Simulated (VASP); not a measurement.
# GaS: input slips in a phonon run and what they do

Some phonon runs on GaS get a fault in the input on purpose. Which of them show, and how? The starting structure is a measured crystal structure from the Crystallography Open Database.

Program: VASP 6.6.1. Level of theory: Kohn-Sham DFT with plane waves and PAW; LDA. Results are calculated unless marked as measured.

### Step 1. The structure

The structure is hexagonal, space group P6_3/mmc (No. 194). Conventional cell: a = 3.585 Å, b = 3.585 Å, c = 15.500 Å, α = 90.00°, β = 90.00°, γ = 120.00°. Nearest to Ga lie 3 S at 2.34 Å and 1 Ga at 2.48 Å. S has 3 Ga at 2.34 Å nearest. Farther neighbours and most contacts between anions are not listed.

### Step 2. Reference modes

The cell comes from a relaxation at this level, not shown (164.50 Å³).

File INCAR:

```
SYSTEM = GaS
PREC = Accurate
ENCUT = 450
EDIFF = 1E-08
NELM = 100
ISMEAR = 0
SIGMA = 0.03
LREAL = .FALSE.
ALGO = Normal
GGA = CA
NBANDS = 47
LORBIT = 11
LWAVE = .FALSE.
LCHARG = .FALSE.
KPAR = 8
IBRION = 6
NFREE = 2
POTIM = 0.015
NSW = 1
ISIF = 2
```

File POSCAR:

```
GaS
1.0
    3.5345358890      0.0000000000      0.0000000000
   -1.7672679445      3.0609978704      0.0000000000
    0.0000000000      0.0000000000     15.2041994522
Ga S
4 4
Direct
    0.6666666667      0.3333333333      0.8292834531
    0.3333333333      0.6666666667      0.3292834531
    0.6666666667      0.3333333333      0.6707165469
    0.3333333333      0.6666666667      0.1707165469
    0.6666666667      0.3333333333      0.4003660823
    0.3333333333      0.6666666667      0.9003660823
    0.6666666667      0.3333333333      0.0996339177
    0.3333333333      0.6666666667      0.5996339177
```

File KPOINTS:

```
Automatic mesh
0
Gamma
9 9 2
0 0 0
```

Potentials, in the order of the species: Ga_d and S (LDA family, release 64).

Launch:

```
$ mpirun -np 8 vasp_std
```

The log of the run:

```text
[banner, memory and clock lines left out]
running    8 mpi-ranks, on    1 nodes
 distrk:  each k-point on    1 cores,    8 groups
 distr:  one band on    1 cores,    1 groups

 POSCAR found type information on POSCAR GaS
 POSCAR found :  2 types and       8 ions
|                                                                             |
|           W    W    AA    RRRRR   N    N  II  N    N   GGGG   !!!           |
|           W    W   A  A   R    R  NN   N  II  NN   N  G    G  !!!           |
|           W    W  A    A  R    R  N N  N  II  N N  N  G       !!!           |
|           W WW W  AAAAAA  RRRRR   N  N N  II  N  N N  G  GGG   !            |
|           WW  WW  A    A  R   R   N   NN  II  N   NN  G    G                |
|           W    W  A    A  R    R  N    N  II  N    N   GGGG   !!!           |
|                                                                             |
|     For optimal performance we recommend to set                             |
|       NCORE = 2 up to number-of-cores-per-socket                            |
|     NCORE specifies how many cores store one orbital (NPAR=cpu/NCORE).      |
|     This setting can greatly improve the performance of VASP for DFT.       |
|     The default, NCORE=1 might be grossly inefficient on modern             |
|     multi-core architectures or massively parallel machines. Do your        |
|     Unfortunately you need to use the default for GW and RPA                |
|     calculations (for HF NCORE is supported but not extensively tested      |
|     yet).                                                                   |
|                                                                             |

 LDA part: xc-table for (Slater(with rela. corr.)+CA(PZ))
 , standard interpolation
 POSCAR, INCAR and KPOINTS ok, starting setup
 FFT: planning ... GRIDC
 FFT: planning ... GRID_SOFT
 FFT: planning ... GRID
 WAVECAR not read
 entering main loop
       N       E                     dE             d eps       ncg     rms          rms(c)
DAV:   1     0.729871673557E+03    0.72987E+03   -0.32232E+04  2485   0.222E+03
DAV:   2     0.911157986700E+02   -0.63876E+03   -0.61239E+03  2399   0.621E+02
DAV:   3    -0.303701552559E+02   -0.12149E+03   -0.11687E+03  2696   0.181E+02
DAV:   4    -0.391718982010E+02   -0.88017E+01   -0.87327E+01  2865   0.515E+01
DAV:   5    -0.394792722363E+02   -0.30737E+00   -0.30700E+00  3106   0.940E+00    0.139E+01
DAV:   6    -0.385122264417E+02    0.96705E+00   -0.15827E+00  3348   0.183E+01    0.888E+00
DAV:   7    -0.383825705356E+02    0.12966E+00   -0.12863E+00  2682   0.545E+00    0.115E+00
DAV:   8    -0.383681243345E+02    0.14446E-01   -0.23927E-01  2830   0.459E+00    0.121E+00
DAV:   9    -0.383677968496E+02    0.32748E-03   -0.24117E-02  2987   0.114E+00    0.291E-01
DAV:  10    -0.383670670854E+02    0.72976E-03   -0.35532E-03  3325   0.386E-01    0.277E-01
DAV:  11    -0.383670298926E+02    0.37193E-04   -0.16826E-03  2742   0.200E-01    0.127E-01
DAV:  12    -0.383670101204E+02    0.19772E-04   -0.15649E-04  2964   0.120E-01    0.209E-02
DAV:  13    -0.383670109947E+02   -0.87428E-06   -0.39998E-05  2975   0.407E-02    0.205E-02
DAV:  14    -0.383670106045E+02    0.39017E-06   -0.83965E-06  2804   0.265E-02    0.562E-03
DAV:  15    -0.383670104499E+02    0.15455E-06   -0.17878E-06  3355   0.686E-03    0.211E-03
DAV:  16    -0.383670104467E+02    0.31923E-08   -0.33755E-07  2845   0.421E-03    0.822E-04
DAV:  17    -0.383670104356E+02    0.11119E-07   -0.47700E-08  2317   0.184E-03    0.535E-04
DAV:  18    -0.383670104360E+02   -0.33651E-09   -0.15698E-08  1807   0.713E-04
   1 F= -.38367010E+02 E0= -.38367010E+02  d E =-.483301E-13
[... from here on, the cycles between the ionic steps are left out ...]
   2 F= -.38366189E+02 E0= -.38366189E+02  d E =-.532229E-13
   3 F= -.38366189E+02 E0= -.38366189E+02  d E =-.478705E-13
   4 F= -.38365259E+02 E0= -.38365259E+02  d E =-.159700E-11
   5 F= -.38365252E+02 E0= -.38365252E+02  d E =-.569044E-14
   6 F= -.38366185E+02 E0= -.38366185E+02  d E =-.491526E-13
   7 F= -.38366185E+02 E0= -.38366185E+02  d E =-.530753E-13
   8 F= -.38365950E+02 E0= -.38365950E+02  d E =-.247211E-13
 Finite differences progress:
  Degree of freedom:   4/  4
  Displacement:        1/  2
  Total:               7/  8
 bond charge predicted
       N       E                     dE             d eps       ncg     rms          rms(c)
DAV:   1    -0.383619426355E+02    0.40077E-02   -0.94077E-01  2560   0.256E+00    0.540E-01
DAV:   2    -0.383659748508E+02   -0.40322E-02   -0.50332E-02  2994   0.119E+00    0.133E-01
DAV:   3    -0.383660667230E+02   -0.91872E-04   -0.30539E-03  2900   0.324E-01    0.100E-01
DAV:   4    -0.383660001397E+02    0.66583E-04   -0.32826E-04  3240   0.434E-01    0.597E-02
DAV:   5    -0.383659922652E+02    0.78745E-05   -0.11819E-04  3146   0.773E-02    0.316E-02
DAV:   6    -0.383659894800E+02    0.27852E-05   -0.24508E-05  3120   0.551E-02    0.108E-02
DAV:   7    -0.383659888663E+02    0.61375E-06   -0.47103E-06  3499   0.596E-02    0.706E-03
DAV:   8    -0.383659888707E+02   -0.43947E-08   -0.33430E-06  3005   0.312E-02    0.400E-03
DAV:   9    -0.383659889234E+02   -0.52727E-07   -0.85168E-07  2950   0.489E-03    0.465E-03
DAV:  10    -0.383659889183E+02    0.50932E-08   -0.31838E-08  2316   0.408E-03
   9 F= -.38365989E+02 E0= -.38365989E+02  d E =-.388521E-12
 Finite differences progress:
  Degree of freedom:   4/  4
  Displacement:        2/  2
  Total:               8/  8
```

It took 6.4 min on 8 MPI ranks of Intel Xeon Platinum 8259CL at 2.50GHz (Skylake/Cascade Lake), shared host; peak memory 5.7 GiB.

Lines that name or quote the potential files are left out of all logs, and their timing lines are given in words.

(Continued in part 2 of 3.)

[Lines on the potential files, build, host, timing and source positions are cut from VASP's logs without a mark.]

[Logs are printed without paths, hosts, clocks, repeated set-up lines and the standing remarks that a program may print on its own settings, such as how far it seeks lower states.]

[Hosts, paths, dates, database ids (printed as entryN), source tags and the programs' standing remarks are cut or masked in the printed files.]
